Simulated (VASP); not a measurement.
Here is the system:

```xyz
2
Lattice="2.7832 0.0000 0.0000 0.0000 2.7832 0.0000 0.0000 0.0000 2.7832" Properties=species:S:1:pos:R:3 pbc="T T T"
Cr     0.0000     0.0000     0.0000
Cr     1.3916     1.3916     1.3916
```

The numbers are results of LDA (Ceperley-Alder, Perdew-Zunger), VASP's LDA PAW potentials (set 64) (plane waves; VASP 6.6.1), not measurements. Run with 530 eV cut-off, 12×12×12 Γ-centred mesh, first-order Methfessel-Paxton smearing of 0.10 eV, potentials Cr_pv.

Finite-difference elastic constants of metals are sensitive to mesh and smearing; shear constants can be off by tens of GPa.

**Question.** Give the elastic stiffness tensor with the ions relaxed (GPa, in the frame of the cell).

**Answer.** 
|  | xx | yy | zz | yz | xz | xy |
|---|---|---|---|---|---|---|
| xx | 575 | 174 | 174 | 0.0 | 0.0 | 0.0 |
| yy | 174 | 575 | 174 | 0.0 | 0.0 | 0.0 |
| zz | 174 | 174 | 575 | 0.0 | 0.0 | 0.0 |
| yz | 0.0 | 0.0 | 0.0 | 104 | 0.0 | 0.0 |
| xz | 0.0 | 0.0 | 0.0 | 0.0 | 104 | 0.0 |
| xy | 0.0 | 0.0 | 0.0 | 0.0 | 0.0 | 104 |

**Question.** Predict the Hill bulk modulus, Hill shear modulus, Young's modulus, Poisson's ratio.

**Answer.** 
```yaml
hill_bulk_modulus: 308 GPa
hill_shear_modulus: 136 GPa
Young's modulus: 3550 kbar
Poisson's ratio: 0.307
```

Measured: C11 394 GPa at 4 K (computed value off by +46.0 %), C12 88.0 GPa at 4 K (computed value off by +97.4 %), C44 104 GPa at 4 K (computed value off by +0.2 %), as given by Baptiste Bienvenu et al., Acta Materialia (2020), arXiv:2105.09651. The calculation is for a static lattice, while the measured C11, C12, C44 hold thermal and zero-point effects, which are part of the difference.

The crystal is bcc Cr without magnetic order. It was relaxed first, which changed the volume by -10 %. The run is not spin-polarised, so no magnetic state was tried, whereas real chromium at 4 K is antiferromagnetic; the measured constants belong to that state.
